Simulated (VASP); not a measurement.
# BIr (P-6m2) in VASP: further runs

The runs below take BIr through single point, with PBEsol.

Everything below comes from runs of VASP 6.6.1. Logs are shortened: lines on timing, memory, paths and dates and some standing lists are left out, and cuts for length are marked.

### Step 1. The cell of the first run

It takes space group P-6m2 (No. 187, hexagonal). Conventional cell: a = 3.042 Å, b = 3.042 Å, c = 2.703 Å, α = 90.00°, β = 90.00°, γ = 120.00°. Within 2.9 Å of B (site symmetry -6m2) lie 6 Ir at 2.22 Å and 2 B at 2.70 Å. Ir (site symmetry -6m2) has 6 B at 2.22 Å and 2 Ir at 2.70 Å within 2.9 Å.

### Step 2. Single point, PBEsol

INCAR reads:

```
ALGO = Normal ; EDIFF = 1E-6
ENCUT = 560 ; GGA = PS
GGA_COMPAT = False ; ISIF = 2
ISMEAR = 0 ; LASPH = True
LCHARG = False ; LREAL = False
LWAVE = False ; NBANDS = 17
NELM = 120 ; PREC = Accurate
SIGMA = 0.1
```

KPOINTS reads:

```
k-points
0
Gamma
  4 4 4
```

POSCAR reads:

```
BIr
1.0
    3.0421100000      0.0000000000      0.0000000000
   -1.5210550000      2.6345445411      0.0000000000
    0.0000000000      0.0000000000      2.7029700000
B Ir
1 1
Direct
    0.0000000000      0.0000000000      0.5000000000
    0.6666666667      0.3333333333      0.0000000000
```

Potentials or basis: VASP PAW PBE potentials, release 64 (B, Ir_sv_GW).

Launch:

```bash
$ cat potpaw_PBE.64/B/POTCAR potpaw_PBE.64/Ir_sv_GW/POTCAR > POTCAR
$ mpirun -np 1 vasp_std > vasp.out
```

OUTCAR:

```text
EDIFF = 1E-6
   ENCUT = 560
   GGA = PS
   ISIF = 2
   ISMEAR = 0
   LASPH = True
   LREAL = False
   NELM = 120
   PREC = Accurate

 ion  position               nearest neighbor table
   1  0.000  0.000  0.500-   2 2.22   2 2.22   2 2.22   2 2.22   2 2.22   2 2.22
   2  0.667  0.333  0.000-   1 2.22   1 2.22   1 2.22   1 2.22   1 2.22   1 2.22

  LATTYP: Found a hexagonal cell.
 ALAT       =     3.0421100000
 C/A-ratio  =     0.8885181667

  Lattice vectors:

 A1 = (   3.0421100000,   0.0000000000,   0.0000000000)
 A2 = (  -1.5210550000,   2.6345445411,   0.0000000000)
 A3 = (   0.0000000000,   0.0000000000,   2.7029700000)

Analysis of symmetry for initial positions (statically):
=====================================================================
 Subroutine PRICEL returns:
 Original cell was already a primitive cell.

 Routine SETGRP: Setting up the symmetry group for a
 hexagonal supercell.

 Subroutine GETGRP returns: Found 12 space group operations
 (whereof 12 operations were pure point group operations)
 out of a pool of 24 trial point group operations.

The static configuration has the point symmetry D_3h.

Analysis of symmetry for dynamics (positions and initial velocities):
=====================================================================
 Subroutine PRICEL returns:
 Original cell was already a primitive cell.

 Routine SETGRP: Setting up the symmetry group for a
 hexagonal supercell.

 Subroutine GETGRP returns: Found 12 space group operations
 (whereof 12 operations were pure point group operations)
 out of a pool of 24 trial point group operations.

The dynamic configuration has the point symmetry D_3h.

 Subroutine INISYM returns: Found 12 space group operations
 (whereof 12 operations are pure point group operations),
 and found     1 'primitive' translations

----------------------------------------------------------------------------------------

                                     Primitive cell

  volume of cell :      21.6632

  direct lattice vectors                    reciprocal lattice vectors
     3.042110000  0.000000000  0.000000000     0.328719211  0.189786125  0.000000000
    -1.521055000  2.634544541  0.000000000     0.000000000  0.379572250  0.000000000
     0.000000000  0.000000000  2.702970000     0.000000000  0.000000000  0.369963411

  length of vectors
     3.042110000  3.042110000  2.702970000     0.379572250  0.379572250  0.369963411
[... 66 lines left out ...]
   ENCUT  =  560.0 eV  41.16 Ry    6.42 a.u.   5.87  5.87  5.22*2*pi/ulx,y,z
   NELM   =    120;   NELMIN=  2; NELMDL= -5     # of ELM steps
   EDIFF  = 0.1E-05   stopping-criterion for ELM
   LREAL  =      F    real-space projection
   EDIFFG = 0.1E-04   stopping-criterion for IOM
   NSW    =      0    number of steps for IOM
   IBRION =     -1    ionic relax: 0-MD 1-quasi-New 2-CG
   NFREE  =      0    steps in history (QN), initial steepest desc. (CG)
   ISIF   =      2    stress and relaxation
   ISYM   =      2    0-nonsym 1-usesym 2-fastsym
   POTIM  = 0.5000    time-step for ionic-motion
   TEBEG  =    0.0;   TEEND  =   0.0 temperature during run
   PSTRESS=    0.0 pullay stress
   NELECT =      20.0000    total number of electrons
   NUPDOWN=      -1.0000    fix difference up-down
   EMIN   =  10.00;   EMAX   =-10.00  energy-range for DOS
   EFERMI =   0.00;   METHOD = LEGACY
   ISMEAR =     0;   SIGMA  =   0.10  broadening in eV -4-tet -1-fermi 0-gaus
   EFERMI_NEDOS =   21; number of points for ismear=-14 and -15
   IALGO  =     38    algorithm
   IMIX   =      4    mixing-type and parameters
     AMIX     =   0.40;   BMIX     =  1.00
     AMIX_MAG =   1.60;   BMIX_MAG =  1.00
  volume/ion in A,a.u.               =      10.83        73.10
  Fermi-wavevector in a.u.,A,eV,Ry     =   1.594083  3.012380 34.573773  2.541101
  Thomas-Fermi vector in A             =   2.692213
   LORBIT       =      0    0 simple, 1 ext, 2 COOP (PROOUT), +10 PAW based schemes
   GGA     = PS    functional components
   LHFCALC =     F    Hartree Fock is set to
   AEXX    =    0.0000 exact exchange contribution
   IVDW    =     0    specifies the selected vdW correction
   LEPSILON=     F    determine dielectric tensor
   LRPA    =     F    only Hartree local field effects (RPA)
 non-spin polarized calculation
 Gauss-broadening in eV      SIGMA  =   0.10
  energy-cutoff  :      560.00
  volume of cell :       21.66
 maximum number of plane-waves:       660
 NGX is ok and might be reduce to    24
   NGX = 11   NGY = 11   NGZ = 11

 number of electron      20.0000000 magnetization

 Free energy of the ion-electron system (eV)
  ---------------------------------------------------
  ext. energy  EPLUGINS =         0.00000000
  ---------------------------------------------------
  free energy    TOTEN  =       -17.68756713 eV

  energy without entropy =      -17.68418976  energy(sigma->0) =      -17.68587845

 E-fermi :  10.6475     XC(G=0): -13.6480

 val. band max:       10.5127824064   @ k =   0.2500   0.2500   0.2500
 cond. band min:      10.7580380183   @ k =   0.2500   0.2500   0.5000
 fundamental gap:      0.2452556119
 Fermi energy:        10.6475222285

 k-point     1 :       0.0000    0.0000    0.0000
  band No.  band energies     occupation
      1     -82.3210      2.00000
      2     -39.1431      2.00000
      3     -38.9570      2.00000
      4     -38.9570      2.00000
      5      -2.5306      2.00000
      6       4.2649      2.00000
[... 217 lines left out ...]
      4     -38.9925      2.00000
      5       1.7174      2.00000
      6       3.6457      2.00000
[... 9 lines left out ...]
     16      23.0272      0.00000
     17      26.7675      0.00000

------------------------ aborting loop because EDIFF is reached ----------------------------------------

  FORCE on cell =-STRESS in cart. coord.  units (eV):
  Direction    XX          YY          ZZ          XY          YZ          ZX
  --------------------------------------------------------------------------------------
  -------------------------------------------------------------------------------------
  Total       -0.4345170     -0.4345170     -1.0179006      0.0000000     -0.0000000      0.0000000
  in kB      -32.1362866    -32.1362866    -75.2825381      0.0000000     -0.0000000      0.0000000
  external PRESSURE =     -46.5183705 kB  Pullay stress =       0.0000000 kB

 VOLUME and BASIS-vectors are now :
 -----------------------------------------------------------------------------
  energy-cutoff  :      560.00
  volume of cell :       21.66
      direct lattice vectors                 reciprocal lattice vectors
     3.042110000  0.000000000  0.000000000     0.328719211  0.189786125  0.000000000
    -1.521055000  2.634544541  0.000000000     0.000000000  0.379572250  0.000000000
     0.000000000  0.000000000  2.702970000     0.000000000  0.000000000  0.369963411

 POSITION                                       TOTAL-FORCE (eV/Angst)
 -----------------------------------------------------------------------------------
      0.00000      0.00000      1.35149         0.000000      0.000000      0.000000
      1.52106      0.87818      0.00000        -0.000000      0.000000      0.000000
 -----------------------------------------------------------------------------------
    total drift:                               -0.000001      0.000000      0.000000

  FREE ENERGIE OF THE ION-ELECTRON SYSTEM (eV)
  ---------------------------------------------------
  free  energy   TOTEN  =       -17.6875671278 eV

  energy  without entropy=      -17.6841897635  energy(sigma->0) =      -17.68587845
```

OSZICAR:

```text
N       E                     dE             d eps       ncg     rms          rms(c)
DAV:   1     0.155121976043E+03    0.15512E+03   -0.14613E+04   416   0.129E+03
DAV:   2    -0.170227040811E+02   -0.17214E+03   -0.16921E+03   525   0.393E+02
DAV:   3    -0.211463424180E+02   -0.41236E+01   -0.41121E+01   441   0.581E+01
DAV:   4    -0.211626075203E+02   -0.16265E-01   -0.16264E-01   522   0.380E+00
DAV:   5    -0.211626641168E+02   -0.56597E-04   -0.56596E-04   442   0.198E-01    0.684E+01
DAV:   6    -0.178857747750E+02    0.32769E+01   -0.12353E+01   423   0.276E+01    0.383E+01
DAV:   7    -0.177153752660E+02    0.17040E+00   -0.11775E+00   428   0.103E+01    0.285E+01
DAV:   8    -0.176955098348E+02    0.19865E-01   -0.61108E-02   434   0.272E+00    0.834E+00
DAV:   9    -0.176875723092E+02    0.79375E-02   -0.20034E-02   435   0.135E+00    0.638E-01
DAV:  10    -0.176875788373E+02   -0.65281E-05   -0.65101E-04   466   0.236E-01    0.427E-01
DAV:  11    -0.176875686966E+02    0.10141E-04   -0.17377E-05   448   0.350E-02    0.823E-02
DAV:  12    -0.176875672091E+02    0.14875E-05   -0.31498E-06   421   0.142E-02    0.485E-02
DAV:  13    -0.176875671278E+02    0.81301E-07   -0.17412E-07   214   0.386E-03
   1 F= -.17687567E+02 E0= -.17685878E+02  d E =-.337736E-02
```

It took 6.8 s on 1 thread of AMD EPYC 7R43 (Zen 3), shared host; peak memory 0.11 GiB.

Results:

| Quantity | Value |
| --- | --- |
| Free energy | -17.6876 eV |
| Pressure | -4.7 GPa |
| Band gap on the k mesh | zero (bands 10 and 11 overlap by 0.31 eV) |

Levels at points of the mesh, in eV from the Fermi level:
```csv
k point,band 8,band 9,band 10,band 11,band 12,band 13
"(0.00, 0.00, 0.00)",-5.00,-1.02,-1.02,2.77,5.77,5.77
"(0.50, 0.00, 0.00)",-3.74,-1.54,-1.41,0.39,1.08,7.21
"(0.00, 0.00, 0.50)",-4.44,-3.33,-3.33,1.70,4.68,4.68
"(0.50, 0.00, 0.50)",-3.29,-0.94,-0.56,0.47,5.96,6.01
```

Caveat: the k points lie up to 0.60 Å⁻¹ apart; the PAW data sets were made with another functional, which shifts forces and pressure a little; spin-orbit coupling is left out, which moves the levels of the heavy elements.

### Step 3. Single point, PBEsol

INCAR reads:

```
SYSTEM = BIr
ALGO = Normal ; EDIFF = 1E-6
ENCUT = 560 ; GGA = PS
GGA_COMPAT = .False. ; ISIF = 2
ISMEAR = 0 ; LASPH = .True.
LCHARG = .False. ; LREAL = .False.
LWAVE = .False. ; NBANDS = 17
NELM = 120 ; PREC = Accurate
SIGMA = 0.1
```

KPOINTS reads:

```
k-points
0
Gamma
  8 8 8
  0 0 0
```

POSCAR is that of step 2.

Potentials or basis: VASP PAW PBE potentials, release 64 (B, Ir_sv_GW).

Launch:

```bash
$ cat potpaw_PBE.64/B/POTCAR potpaw_PBE.64/Ir_sv_GW/POTCAR > POTCAR
$ mpirun -np 1 vasp_std > vasp.out
```

Run time: 14 s. Hardware: 1 thread of Intel Xeon Platinum 8259CL at 2.50GHz (Skylake/Cascade Lake), shared host; peak memory 0.16 GiB.

It converged, with:

| Quantity | Value |
| --- | --- |
| Free energy | -17.8409 eV |
| Pressure | -6.3 GPa |
| Band gap on the k mesh | zero (bands 10 and 11 overlap by 1.08 eV) |

Stress tensor (GPa, compression positive):
```
-6.74  0.00  0.00
 0.00 -6.74  0.00
 0.00  0.00 -5.31
```

Levels at points of the mesh, in eV from the Fermi level:
```csv
k point,band 7,band 8,band 9,band 10,band 11,band 12,band 13,band 14
"(0.00, 0.00, 0.00)",-5.07,-5.07,-1.06,-1.06,2.68,5.68,5.68,8.05
"(0.50, 0.00, 0.00)",-5.43,-3.80,-1.61,-1.45,0.33,1.01,7.12,11.36
"(0.00, 0.00, 0.50)",-4.49,-4.49,-3.40,-3.40,1.68,4.60,4.60,9.66
"(0.50, 0.00, 0.50)",-5.90,-3.36,-1.01,-0.62,0.44,5.90,5.95,8.17
```

Caveat: the cell stands under tension; the PAW data sets were made with another functional, which shifts forces and pressure a little; spin-orbit coupling is left out, which moves the levels of the heavy elements.

[end of part 1 of 2]

The gap in the log of VASP goes by the Fermi energy; the results here count the filled bands.